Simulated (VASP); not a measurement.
# GaCu3 (Pm-3m) in VASP: further runs

One crystal, GaCu3, is run at these levels: r2SCAN, TPSS, r2SCAN+D4; tasks: relaxation of cell and atoms, single point.

Everything below comes from runs of VASP 6.6.1. Logs are shortened: lines on timing, memory, paths and dates and some standing lists are left out, and cuts for length are marked.

### Step 1. The structure

It takes space group Pm-3m (No. 221, cubic). The conventional cell has a = 3.645 Å, b = 3.645 Å, c = 3.645 Å, α = 90.00°, β = 90.00°, γ = 90.00°. Ga (site symmetry m-3m) is surrounded by 12 Cu at 2.58 Å. Cu (site symmetry 4/mmm) has 4 Ga at 2.58 Å and 8 Cu at 2.58 Å as nearest neighbours.

The cell comes from a database or a generator and needn't be the stable form of this composition.

### Step 2. Relaxation of cell and atoms, r2SCAN

Contents of INCAR:

```
ALGO = Normal ; EDIFF = 1E-6
EDIFFG = -0.01 ; ENCUT = 600
IBRION = 2 ; ISIF = 3
ISMEAR = 1 ; LASPH = True
LCHARG = False ; LMIXTAU = True
LREAL = False ; LWAVE = False
METAGGA = R2SCAN ; NELM = 100
NSW = 40 ; PREC = Accurate
SIGMA = 0.1
```

Contents of KPOINTS:

```
k-points
0
Gamma
  7 7 7
```

Contents of POSCAR:

```
GaCu3
1.0
    3.6453948600      0.0000000000      0.0000000000
    0.0000000000      3.6453948600      0.0000000000
    0.0000000000      0.0000000000      3.6453948600
Ga Cu
1 3
Direct
    0.0000000000      0.0000000000      0.0000000000
    0.0000000000      0.5000000000      0.5000000000
    0.5000000000      0.5000000000      0.0000000000
    0.5000000000      0.0000000000      0.5000000000
```

Potentials or basis: VASP PAW PBE potentials, release 64 (Ga_d, Cu).

Started as:

```sh
cat potpaw_PBE.64/Ga_d/POTCAR potpaw_PBE.64/Cu/POTCAR > POTCAR
mpirun -np 1 vasp_std > vasp.out
```

OUTCAR:

```text
EDIFF = 1E-6
   EDIFFG = -0.01
   ENCUT = 600
   IBRION = 2
   ISIF = 3
   ISMEAR = 1
   LASPH = True
   LREAL = False
   METAGGA = R2SCAN
   NELM = 100
   NSW = 40
   PREC = Accurate

 ion  position               nearest neighbor table
   1  0.000  0.000  0.000-   2 2.58   3 2.58   4 2.58   2 2.58   4 2.58   2 2.58   3 2.58   2 2.58
                             3 2.58   4 2.58   4 2.58   3 2.58
   2  0.000  0.500  0.500-   1 2.58   3 2.58   4 2.58   1 2.58   3 2.58   1 2.58   4 2.58   1 2.58
                             3 2.58   4 2.58   3 2.58   4 2.58
   3  0.500  0.500  0.000-   1 2.58   2 2.58   4 2.58   2 2.58   4 2.58   1 2.58   4 2.58   4 2.58
                             1 2.58   2 2.58   2 2.58   1 2.58
   4  0.500  0.000  0.500-   1 2.58   2 2.58   3 2.58   1 2.58   3 2.58   2 2.58   3 2.58   3 2.58
                             1 2.58   2 2.58   1 2.58   2 2.58

  LATTYP: Found a simple cubic cell.
 ALAT       =     3.6453948600

  Lattice vectors:

 A1 = (   3.6453948600,   0.0000000000,   0.0000000000)
 A2 = (   0.0000000000,   3.6453948600,   0.0000000000)
 A3 = (   0.0000000000,   0.0000000000,   3.6453948600)

Analysis of symmetry for initial positions (statically):
=====================================================================
 Subroutine PRICEL returns:
 Original cell was already a primitive cell.

 Routine SETGRP: Setting up the symmetry group for a
 simple cubic supercell.

 Subroutine GETGRP returns: Found 48 space group operations
 (whereof 48 operations were pure point group operations)
 out of a pool of 48 trial point group operations.

The static configuration has the point symmetry O_h .

Analysis of symmetry for dynamics (positions and initial velocities):
=====================================================================
 Subroutine PRICEL returns:
 Original cell was already a primitive cell.

 Routine SETGRP: Setting up the symmetry group for a
 simple cubic supercell.

 Subroutine GETGRP returns: Found 48 space group operations
 (whereof 48 operations were pure point group operations)
 out of a pool of 48 trial point group operations.

The dynamic configuration has the point symmetry O_h .

 Subroutine INISYM returns: Found 48 space group operations
 (whereof 48 operations are pure point group operations),
 and found     1 'primitive' translations

----------------------------------------------------------------------------------------

                                     Primitive cell

  volume of cell :      48.4433

  direct lattice vectors                    reciprocal lattice vectors
     3.645394860  0.000000000  0.000000000     0.274318706  0.000000000  0.000000000
[... 80 lines left out ...]
   LNONCOLLINEAR =      F non collinear calculations
   LSORBIT =      F    spin-orbit coupling
   LASPH  =      T    aspherical Exc in radial PAW
   ENCUT  =  600.0 eV  44.10 Ry    6.64 a.u.   7.28  7.28  7.28*2*pi/ulx,y,z
   NELM   =    100;   NELMIN=  2; NELMDL= -5     # of ELM steps
   EDIFF  = 0.1E-05   stopping-criterion for ELM
   LREAL  =      F    real-space projection
   EDIFFG = -.1E-01   stopping-criterion for IOM
   NSW    =     40    number of steps for IOM
   IBRION =      2    ionic relax: 0-MD 1-quasi-New 2-CG
   NFREE  =      1    steps in history (QN), initial steepest desc. (CG)
   ISIF   =      3    stress and relaxation
   ISYM   =      2    0-nonsym 1-usesym 2-fastsym
   POTIM  = 0.5000    time-step for ionic-motion
   TEBEG  =    0.0;   TEEND  =   0.0 temperature during run
   PSTRESS=    0.0 pullay stress
   NELECT =      46.0000    total number of electrons
   NUPDOWN=      -1.0000    fix difference up-down
   EMIN   =  10.00;   EMAX   =-10.00  energy-range for DOS
   EFERMI =   0.00;   METHOD = LEGACY
   ISMEAR =     1;   SIGMA  =   0.10  broadening in eV -4-tet -1-fermi 0-gaus
   EFERMI_NEDOS =   21; number of points for ismear=-14 and -15
   IALGO  =     38    algorithm
   IMIX   =      4    mixing-type and parameters
     AMIX     =   0.40;   BMIX     =  1.00
     AMIX_MAG =   1.60;   BMIX_MAG =  1.00
  volume/ion in A,a.u.               =      12.11        81.73
  Fermi-wavevector in a.u.,A,eV,Ry     =   1.609099  3.040757 35.228215  2.589201
  Thomas-Fermi vector in A             =   2.704863
   LORBIT       =      0    0 simple, 1 ext, 2 COOP (PROOUT), +10 PAW based schemes
   METAGGA = R2SCAN    functional components
   LHFCALC =     F    Hartree Fock is set to
   AEXX    =    0.0000 exact exchange contribution
   IVDW    =     0    specifies the selected vdW correction
   LEPSILON=     F    determine dielectric tensor
   LRPA    =     F    only Hartree local field effects (RPA)
 conjugate gradient relaxation of ions
 non-spin polarized calculation
 Methfessel and Paxton  Order N= 1 SIGMA  =   0.10
  energy-cutoff  :      600.00
  volume of cell :       48.44
 maximum number of plane-waves:      1647
 NGX is ok and might be reduce to    30
   NGX = 15   NGY = 15   NGZ = 15

--------------------------------------- Ionic step        1  -------------------------------------------

 number of electron      45.9999979 magnetization

 Free energy of the ion-electron system (eV)
  ---------------------------------------------------
  ext. energy  EPLUGINS =         0.00000000
  ---------------------------------------------------
  free energy    TOTEN  =       -44.34937659 eV

  energy without entropy =      -44.34846577  energy(sigma->0) =      -44.34907299

------------------------ aborting loop because EDIFF is reached ----------------------------------------

  FORCE on cell =-STRESS in cart. coord.  units (eV):
  Direction    XX          YY          ZZ          XY          YZ          ZX
  --------------------------------------------------------------------------------------
  -------------------------------------------------------------------------------------
  Total        0.2647282      0.2647282      0.2647282     -0.0000000     -0.0000000      0.0000000
  in kB        8.7554219      8.7554219      8.7554219     -0.0000000     -0.0000000      0.0000000
  external PRESSURE =       8.7554219 kB  Pullay stress =       0.0000000 kB
[... 63 lines left out ...]
--------------------------------------- Ionic step        3  -------------------------------------------

 number of electron      45.9999977 magnetization

 Free energy of the ion-electron system (eV)
  ---------------------------------------------------
  ext. energy  EPLUGINS =         0.00000000
  ---------------------------------------------------
  free energy    TOTEN  =       -44.35013180 eV

  energy without entropy =      -44.34926359  energy(sigma->0) =      -44.34984240

 E-fermi :   8.1234     XC(G=0): -13.9668

 val. band max:        7.8439462378   @ k =   0.4286   0.2857   0.2857
 cond. band min:       8.1584079805   @ k =   0.2857   0.1429   0.0000
 fundamental gap:      0.3144617427
 Fermi energy:         8.1234323285

 k-point     1 :       0.0000    0.0000    0.0000
  band No.  band energies     occupation
      1      -7.5085      2.00000
      2      -7.5085      2.00000
      3      -7.4557      2.00000
      4      -7.4557      2.00000
      5      -7.4557      2.00000
      6      -3.5511      2.00000
[... 620 lines left out ...]
  FREE ENERGIE OF THE ION-ELECTRON SYSTEM (eV)
  ---------------------------------------------------
  free  energy   TOTEN  =       -44.3501318022 eV

  energy  without entropy=      -44.3492635876  energy(sigma->0) =      -44.34984240

 reached required accuracy - stopping structural energy minimisation
```

CONTCAR:

```text
GaCu3
   1.00000000000000
     3.6524537908956081    0.0000000000000000    0.0000000000000000
    -0.0000000000000000    3.6524537908956081   -0.0000000000000000
     0.0000000000000000   -0.0000000000000000    3.6524537908956081
  Ga              Cu
     1     3
Direct
     0.0000000000000000    0.0000000000000000    0.0000000000000000
     0.0000000000000000    0.5000000000000000    0.5000000000000000
     0.5000000000000000    0.5000000000000000    0.0000000000000000
     0.5000000000000000    0.0000000000000000    0.5000000000000000

  0.00000000E+00  0.00000000E+00  0.00000000E+00
  0.00000000E+00  0.00000000E+00  0.00000000E+00
  0.00000000E+00  0.00000000E+00  0.00000000E+00
  0.00000000E+00  0.00000000E+00  0.00000000E+00
```

Wall time 3.6 min (1 thread of Intel Xeon Platinum 8488C (Sapphire Rapids), shared host); peak memory 0.2 GiB.

What came out:

- Free energy: -44.3501 eV
- Relaxed volume: 12.18 Å³/atom
- Relaxed cell: a = 3.652 Å, b = 3.652 Å, c = 3.652 Å, α = 90.00°, β = 90.00°, γ = 90.00°
- Space group after relaxing (to 0.05 Å): Pm-3m (No. 221)
- Energy gained by relaxing: 0.2 meV/atom
- Ionic steps: 3
- Pressure after relaxing: 0.0 GPa
- Band gap on the k mesh: none (metal or under the smearing width)

Step by step:
| step | energy change (eV) | largest force (eV/Å) | pressure (GPa) | volume (Å³) |
| --- | --- | --- | --- | --- |
| 1 | 0.0000 | 0.0000 | 0.88 | 48.44 |
| 2 | -0.0004 | 0.0000 | -0.56 | 48.91 |
| 3 | -0.0008 | 0.0000 | 0.00 | 48.73 |

Final structure:
```xyz
4
Lattice="3.6525 0.0000 0.0000 0.0000 3.6525 0.0000 0.0000 0.0000 3.6525" Properties=species:S:1:pos:R:3 pbc="T T T"
Ga    0.0000    0.0000    0.0000
Cu    0.0000    1.8262    1.8262
Cu    1.8262    1.8262    0.0000
Cu    1.8262    0.0000    1.8262
```

Caveat: the PAW data sets were made with another functional, which shifts forces and pressure a little.

### Step 3. Relaxation of cell and atoms, TPSS

Contents of INCAR:

```
PREC = Accurate ; ENCUT = 600
EDIFF = 1E-6 ; ISMEAR = 1
SIGMA = 0.1 ; LREAL = False
LASPH = True ; NELM = 100
ALGO = Normal ; ISIF = 3
LWAVE = False ; LCHARG = False
METAGGA = TPSS ; LMIXTAU = True
IBRION = 2 ; NSW = 40
EDIFFG = -0.005
```

Contents of KPOINTS:

```
regular mesh
0
Gamma
  7 7 7
```

POSCAR is that of step 2.

Potentials or basis: VASP PAW PBE potentials, release 64 (Ga_d, Cu).

Started as:

```sh
cat potpaw_PBE.64/Ga_d/POTCAR potpaw_PBE.64/Cu/POTCAR > POTCAR
mpirun -np 1 vasp_std > vasp.out
```

OUTCAR:

```text
PREC = Accurate
   ENCUT = 600
   EDIFF = 1E-6
   ISMEAR = 1
   LREAL = False
   LASPH = True
   NELM = 100
   ISIF = 3
   METAGGA = TPSS
   IBRION = 2
   NSW = 40
   EDIFFG = -0.005

 ion  position               nearest neighbor table
   1  0.000  0.000  0.000-   2 2.58   3 2.58   4 2.58   2 2.58   4 2.58   2 2.58   3 2.58   2 2.58
                             3 2.58   4 2.58   4 2.58   3 2.58
   2  0.000  0.500  0.500-   1 2.58   3 2.58   4 2.58   1 2.58   3 2.58   1 2.58   4 2.58   1 2.58
                             3 2.58   4 2.58   3 2.58   4 2.58
   3  0.500  0.500  0.000-   1 2.58   2 2.58   4 2.58   2 2.58   4 2.58   1 2.58   4 2.58   4 2.58
                             1 2.58   2 2.58   2 2.58   1 2.58
   4  0.500  0.000  0.500-   1 2.58   2 2.58   3 2.58   1 2.58   3 2.58   2 2.58   3 2.58   3 2.58
                             1 2.58   2 2.58   1 2.58   2 2.58

  LATTYP: Found a simple cubic cell.
 ALAT       =     3.6453948600

  Lattice vectors:

 A1 = (   3.6453948600,   0.0000000000,   0.0000000000)
 A2 = (   0.0000000000,   3.6453948600,   0.0000000000)
 A3 = (   0.0000000000,   0.0000000000,   3.6453948600)

Analysis of symmetry for initial positions (statically):
=====================================================================
[... 164 lines left out ...]

 number of electron      45.9999979 magnetization

 Free energy of the ion-electron system (eV)
  ---------------------------------------------------
  ext. energy  EPLUGINS =         0.00000000
  ---------------------------------------------------
  free energy    TOTEN  =       -46.24387704 eV

  energy without entropy =      -46.24310454  energy(sigma->0) =      -46.24361954

------------------------ aborting loop because EDIFF is reached ----------------------------------------

  FORCE on cell =-STRESS in cart. coord.  units (eV):
  Direction    XX          YY          ZZ          XY          YZ          ZX
  --------------------------------------------------------------------------------------
  -------------------------------------------------------------------------------------
  Total        0.4006971      0.4006971      0.4006971      0.0000000      0.0000000     -0.0000000
  in kB       13.2523536     13.2523536     13.2523536      0.0000000      0.0000000     -0.0000000
  external PRESSURE =      13.2523536 kB  Pullay stress =       0.0000000 kB
[... 63 lines left out ...]
--------------------------------------- Ionic step        3  -------------------------------------------

 number of electron      45.9999978 magnetization

 Free energy of the ion-electron system (eV)
  ---------------------------------------------------
  ext. energy  EPLUGINS =         0.00000000
  ---------------------------------------------------
  free energy    TOTEN  =       -46.24563263 eV

  energy without entropy =      -46.24487810  energy(sigma->0) =      -46.24538112

 E-fermi :   8.1908     XC(G=0): -13.3340

 val. band max:        7.9218519775   @ k =   0.4286   0.2857   0.2857
 cond. band min:       8.2248641630   @ k =   0.2857   0.1429   0.0000
 fundamental gap:      0.3030121854
 Fermi energy:         8.1908039047

 k-point     1 :       0.0000    0.0000    0.0000
  band No.  band energies     occupation
      1      -6.9962      2.00000
      2      -6.9962      2.00000
      3      -6.9460      2.00000
      4      -6.9460      2.00000
      5      -6.9460      2.00000
      6      -2.9873      2.00000
[... 620 lines left out ...]
  FREE ENERGIE OF THE ION-ELECTRON SYSTEM (eV)
  ---------------------------------------------------
  free  energy   TOTEN  =       -46.2456326340 eV

  energy  without entropy=      -46.2448780979  energy(sigma->0) =      -46.24538112

 reached required accuracy - stopping structural energy minimisation
```

OSZICAR:

```text
N       E                     dE             d eps       ncg     rms          rms(c)
DAV:   1     0.380552339354E+03    0.38055E+03   -0.30083E+04  1136   0.465E+03
[... 32 lines left out ...]
DAV:   3    -0.462467373403E+02    0.85613E-02   -0.49478E-02  1150   0.489E+00    0.249E-01
DAV:   4    -0.462456594442E+02    0.10779E-02   -0.21305E-03  1617   0.798E-01    0.496E-02
DAV:   5    -0.462456343933E+02    0.25051E-04   -0.22405E-04  1162   0.259E-01    0.250E-02
DAV:   6    -0.462456329372E+02    0.14562E-05   -0.16580E-04  1373   0.248E-01    0.171E-02
DAV:   7    -0.462456334661E+02   -0.52898E-06   -0.51064E-05  1181   0.147E-01    0.310E-03
DAV:   8    -0.462456323376E+02    0.11285E-05   -0.37328E-06   901   0.414E-02    0.154E-03
DAV:   9    -0.462456326340E+02   -0.29643E-06   -0.49721E-07   558   0.150E-02
   3 F= -.46245633E+02 E0= -.46245381E+02  d E =-.175560E-02
```

It took 4.3 min on 1 thread of Intel Xeon Platinum 8488C (Sapphire Rapids), shared host; peak memory 0.19 GiB.

What came out:

* Free energy: -46.2456 eV
* Relaxed volume: 12.22 Å³/atom
* Relaxed cell: a = 3.656 Å, b = 3.656 Å, c = 3.656 Å, α = 90.00°, β = 90.00°, γ = 90.00°
* Space group after relaxing (to 0.05 Å): Pm-3m (No. 221)
* Energy gained by relaxing: 0.4 meV/atom
* Ionic steps: 3
* Pressure after relaxing: 0.0 GPa
* Band gap on the k mesh: none (metal or under the smearing width)

The path:
```tsv
step	energy change (eV)	largest force (eV/Å)	pressure (GPa)	volume (Å³)
1	0.0000	0.0000	1.33	48.44
2	-0.0011	0.0000	-0.84	49.15
3	-0.0018	0.0000	-0.03	48.88
```

Final structure:
```
Ga Cu
1.0
     3.65626    0.00000    0.00000
     0.00000    3.65626    0.00000
     0.00000    0.00000    3.65626
Ga Cu
1 3
Direct
  0.00000 0.00000 0.00000
  0.00000 0.50000 0.50000
  0.50000 0.50000 0.00000
  0.50000 0.00000 0.50000
```

Caveat: the PAW data sets were made with another functional, which shifts forces and pressure a little.

### Step 4. Relaxation of cell and atoms, r2SCAN+D4

Contents of INCAR:

```
ALGO = Normal ; EDIFF = 1E-7
EDIFFG = -0.005 ; ENCUT = 600
IBRION = 2 ; ISIF = 3
ISMEAR = 1 ; IVDW = 13
LASPH = True ; LCHARG = False
LMIXTAU = True ; LREAL = False
LWAVE = False ; METAGGA = R2SCAN
NELM = 100 ; NSW = 60
PREC = Accurate ; SIGMA = 0.1
VDW_A1 = 0.51559235 ; VDW_A2 = 5.77342911
VDW_S6 = 1.0 ; VDW_S8 = 0.6018749
```

Contents of KPOINTS:

```
k-points
0
Gamma
  7 7 7
```

POSCAR is that of step 3.

Started as:

```sh
cat potpaw_PBE.64/Ga_d/POTCAR potpaw_PBE.64/Cu/POTCAR > POTCAR
mpirun -np 1 vasp_std > vasp.out
```

It took 4.1 min on 1 thread of Intel Xeon Platinum 8488C (Sapphire Rapids), shared host; peak memory 0.19 GiB.

It converged, with:

- Free energy: -45.1495 eV
- Relaxed volume: 12.00 Å³/atom
- Relaxed cell: a = 3.635 Å, b = 3.635 Å, c = 3.635 Å, α = 90.00°, β = 90.00°, γ = 90.00°
- Space group after relaxing (to 0.05 Å): Pm-3m (No. 221)
- Energy gained by relaxing: 0.5 meV/atom
- Ionic steps: 3
- Pressure after relaxing: 0.0 GPa
- Band gap on the k mesh: none (metal or under the smearing width)
- Dispersion energy per atom: -0.201 eV

Step by step:
| step | energy change (eV) | largest force (eV/Å) | pressure (GPa) | volume (Å³) |
| --- | --- | --- | --- | --- |
| 1 | 0.0000 | 0.0000 | -1.36 | 48.44 |
| 2 | -0.0010 | 0.0000 | 1.00 | 47.73 |
| 3 | -0.0018 | 0.0000 | -0.02 | 48.01 |

Final structure:
```
Ga Cu
1.0
     3.63455    0.00000    0.00000
     0.00000    3.63455    0.00000
     0.00000    0.00000    3.63455
Ga Cu
1 3
Direct
  0.00000 0.00000 0.00000
  0.00000 0.50000 0.50000
  0.50000 0.50000 0.00000
  0.50000 0.00000 0.50000
```

Levels at points of the mesh, in eV from the Fermi level:
```tsv
k point	band 20	band 21	band 22	band 23	band 24	band 25	band 26	band 27
(0.00, 0.00, 0.00)	-2.14	-2.14	-0.56	-0.56	-0.56	4.03	5.42	5.42
```

Caveat: the PAW data sets were made with another functional, which shifts forces and pressure a little; pairwise dispersion overbinds metals, which lowers pressure and volume.

### Step 5. Single point, r2SCAN

Contents of INCAR:

```
SYSTEM = GaCu3
PREC = Accurate ; ENCUT = 520
EDIFF = 1E-6 ; ISMEAR = -1
SIGMA = 0.05 ; LREAL = .FALSE.
LASPH = .TRUE. ; NELM = 100
ALGO = Normal ; ISIF = 2
LWAVE = .FALSE. ; LCHARG = .FALSE.
METAGGA = R2SCAN ; LMIXTAU = .TRUE.
NBANDS = 31
```

Contents of KPOINTS:

```
Automatic mesh
0
G
  7 7 7
  0 0 0
```

POSCAR is that of step 4.

Started as:

```sh
cat potpaw_PBE.64/Ga_d/POTCAR potpaw_PBE.64/Cu/POTCAR > POTCAR
mpirun -np 1 vasp_std > vasp.out
```

Run time: 1.7 min. Hardware: 1 thread of Intel Xeon Platinum 8488C (Sapphire Rapids), shared host; peak memory 0.18 GiB.

The run converged. Its results:

* Free energy: -44.3498 eV
* Pressure: 0.9 GPa
* Band gap on the k mesh: none (metal or under the smearing width)

Levels at points of the mesh, in eV from the Fermi level:
```csv
k point,band 19,band 20,band 21,band 22,band 23,band 24,band 25,band 26,band 27,band 28
"(0.00, 0.00, 0.00)",-2.09,-2.09,-2.09,-0.50,-0.50,-0.50,4.01,5.42,5.42,10.82
```

Caveat: the PAW data sets were made with another functional, which shifts forces and pressure a little.

### Step 6. Summary

| task | level | cell | cutoff (eV) | smearing | gap on the mesh (eV) | pressure (GPa) | relaxed volume (Å³/atom) |
| --- | --- | --- | --- | --- | --- | --- | --- |
| relaxation of cell and atoms | r2SCAN | relaxed | 600 | methfessel-paxton 0.1 eV | none | 0.0 | 12.18 |
| relaxation of cell and atoms | TPSS | relaxed | 600 | methfessel-paxton 0.1 eV | none | 0.0 | 12.22 |
| relaxation of cell and atoms | r2SCAN+D4 | relaxed | 600 | methfessel-paxton 0.1 eV | none | 0.0 | 12.00 |
| single point | r2SCAN | as given | 520 | fermi-dirac 0.05 eV | none | 0.9 | - |

Alike in all rows: potentials or basis VASP PAW PBE potentials, release 64 (Ga_d, Cu); no spin polarisation; k mesh 7 × 7 × 7.

Caveats: the PAW data sets were made with another functional, which shifts forces and pressure a little; pairwise dispersion overbinds metals, which lowers pressure and volume (some runs).

Total energies depend on the potentials used, so only differences within one code and one set of settings carry meaning.
